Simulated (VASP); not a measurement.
# BePd (P4/mmm) in VASP: further runs, part 2 of 2

VASP 6.6.1.

## 4. Single point, r2SCAN (strain -0.030 along x and y, +0.015 along z)

Input file POSCAR:

```
BePd
1.0
    2.7286100000      0.0000000000      0.0000000000
    0.0000000000      2.7286100000      0.0000000000
    0.0000000000      0.0000000000      2.8551950000
Be Pd
1 1
Direct
    0.0000000000      0.0000000000      0.0000000000
    0.5000000000      0.5000000000      0.5000000000
```

Input file INCAR.step1:

```
  ALGO = Normal
  EDIFF = 1E-4
  ENCUT = 520
  GGA = PE
  ISMEAR = 0
  LASPH = True
  LCHARG = False
  LREAL = False
  LWAVE = True
  NBANDS = 13
  NELM = 100
  PREC = Accurate
  SIGMA = 0.15
```

Input file INCAR.step2:

```
  ALGO = Normal
  EDIFF = 1E-6
  ENCUT = 520
  ISIF = 2
  ISMEAR = 0
  ISTART = 1
  LASPH = True
  LCHARG = True
  LELF = True
  LMIXTAU = True
  LREAL = False
  LVHAR = True
  LWAVE = False
  METAGGA = R2SCAN
  NBANDS = 13
  NELM = 100
  PREC = Accurate
  SIGMA = 0.15
```

Input file KPOINTS:

```
k-points
0
Gamma
  16 16 16
```

Potentials or basis: VASP PAW PBE potentials, release 64 (Be, Pd).

Run with:

```bash
$ cat potpaw_PBE.64/Be/POTCAR potpaw_PBE.64/Pd/POTCAR > POTCAR
$ cp INCAR.step1 INCAR
$ mpirun -np 1 vasp_std > vasp.out
$ cp INCAR.step2 INCAR
$ mpirun -np 1 vasp_std > vasp.out
```

OUTCAR:

```text
EDIFF = 1E-6
   ENCUT = 520
   ISIF = 2
   ISMEAR = 0
   ISTART = 1
   LASPH = True
   LREAL = False
   METAGGA = R2SCAN
   NELM = 100
   PREC = Accurate

 ion  position               nearest neighbor table
   1  0.000  0.000  0.000-   2 2.40   2 2.40   2 2.40   2 2.40   2 2.40   2 2.40   2 2.40   2 2.40

   2  0.500  0.500  0.500-   1 2.40   1 2.40   1 2.40   1 2.40   1 2.40   1 2.40   1 2.40   1 2.40

  LATTYP: Found a simple tetragonal cell.
 ALAT       =     2.7286100000
 C/A-ratio  =     1.0463917526

  Lattice vectors:

[... 563 lines left out ...]
      9      21.2526      0.00000
     10      23.8895      0.00000
     11      24.3972      0.00000
     12      26.1325      0.00000
     13      28.5412      0.00000

 [... further k-points ...]
[... 5 lines left out ...]
  --------------------------------------------------------------------------------------
  -------------------------------------------------------------------------------------
  Total        1.4702364      1.4702364      1.2071953      0.0000000      0.0000000      0.0000000
  in kB      110.8100197    110.8100197     90.9849151      0.0000000      0.0000000      0.0000000
  external PRESSURE =     104.2016515 kB  Pullay stress =       0.0000000 kB

 VOLUME and BASIS-vectors are now :
 -----------------------------------------------------------------------------
  energy-cutoff  :      520.00
  volume of cell :       21.26
      direct lattice vectors                 reciprocal lattice vectors
     2.728610000  0.000000000  0.000000000     0.366486966  0.000000000  0.000000000
     0.000000000  2.728610000  0.000000000     0.000000000  0.366486966  0.000000000
     0.000000000  0.000000000  2.855195000     0.000000000  0.000000000  0.350238775

 POSITION                                       TOTAL-FORCE (eV/Angst)
 -----------------------------------------------------------------------------------
      0.00000      0.00000      0.00000         0.000000      0.000000      0.000000
      1.36431      1.36431      1.42760         0.000000      0.000000      0.000000
 -----------------------------------------------------------------------------------
    total drift:                               -0.000000      0.000000      0.000000

  FREE ENERGIE OF THE ION-ELECTRON SYSTEM (eV)
  ---------------------------------------------------
  free  energy   TOTEN  =       -28.4291467587 eV

  energy  without entropy=      -28.4235320772  energy(sigma->0) =      -28.42633942
```

OUTCAR.step1:

```text
EDIFF = 1E-4
   ENCUT = 520
   GGA = PE
   ISMEAR = 0
   LASPH = True
[... 606 lines left out ...]
 -----------------------------------------------------------------------------------
      0.00000      0.00000      0.00000         0.000000      0.000000      0.000000
      1.36431      1.36431      1.42760         0.000000      0.000000      0.000000
 -----------------------------------------------------------------------------------
    total drift:                               -0.000000      0.000000      0.000000

  FREE ENERGIE OF THE ION-ELECTRON SYSTEM (eV)
  ---------------------------------------------------
  free  energy   TOTEN  =       -10.0924912821 eV

  energy  without entropy=      -10.0865438575  energy(sigma->0) =      -10.08951757
```

OSZICAR.step1:

```text
N       E                     dE             d eps       ncg     rms          rms(c)
DAV:   1     0.491125378621E+02    0.49113E+02   -0.63319E+03 10618   0.880E+02
DAV:   2    -0.100377494306E+02   -0.59150E+02   -0.55678E+02 12590   0.190E+02
DAV:   3    -0.110726755638E+02   -0.10349E+01   -0.10323E+01 13060   0.254E+01
DAV:   4    -0.110792005650E+02   -0.65250E-02   -0.65243E-02 12825   0.231E+00
DAV:   5    -0.110793302638E+02   -0.12970E-03   -0.12970E-03 13150   0.313E-01    0.110E+01
DAV:   6    -0.102026206013E+02    0.87671E+00   -0.72697E+00 11925   0.201E+01    0.337E+00
DAV:   7    -0.101112045162E+02    0.91416E-01   -0.45248E-01 11570   0.562E+00    0.205E+00
DAV:   8    -0.100935211713E+02    0.17683E-01   -0.46490E-03 13045   0.495E-01    0.463E-01
DAV:   9    -0.100924835525E+02    0.10376E-02   -0.12240E-03 13532   0.217E-01    0.371E-02
DAV:  10    -0.100924912821E+02   -0.77296E-05   -0.20182E-05  6880   0.410E-02
   1 F= -.10092491E+02 E0= -.10089518E+02  d E =-.594742E-02
```

Run time: 1.7 min. Hardware: 1 thread of Intel Xeon 6975P-C (Granite Rapids), shared host; peak memory 0.23 GiB.

Results:

| Property | Result |
| --- | --- |
| Free energy | -28.4291 eV |
| Pressure | 10.4 GPa |
| Band gap on the k mesh | zero (bands 6 and 7 overlap by 6.83 eV) |

Caveat: the cell differs from its parent crystal (strain -0.030 along x and y, +0.015 along z); the cell stands under pressure; the PAW data sets were made with another functional, which shifts forces and pressure a little.

## 5. Overview

| cell | gap on the mesh (eV) | pressure (GPa) |
| --- | --- | --- |
| a = 2.729, b = 2.729, c = 2.813 Å, 2 atoms | none | 13.8 |
| a = 2.771, b = 2.771, c = 2.729 Å, 2 atoms | none | 13.7 |
| a = 2.729, b = 2.729, c = 2.855 Å, 2 atoms | none | 10.4 |

Alike in all rows: task single point; level r2SCAN; potentials or basis VASP PAW PBE potentials, release 64 (Be, Pd); no spin polarisation; k mesh 16 × 16 × 16; cutoff (eV) 520; smearing gaussian 0.15 eV.

Caveats: the cell stands under pressure; the PAW data sets were made with another functional, which shifts forces and pressure a little.

Total energies depend on the potentials used, so only differences within one code and one set of settings carry meaning.
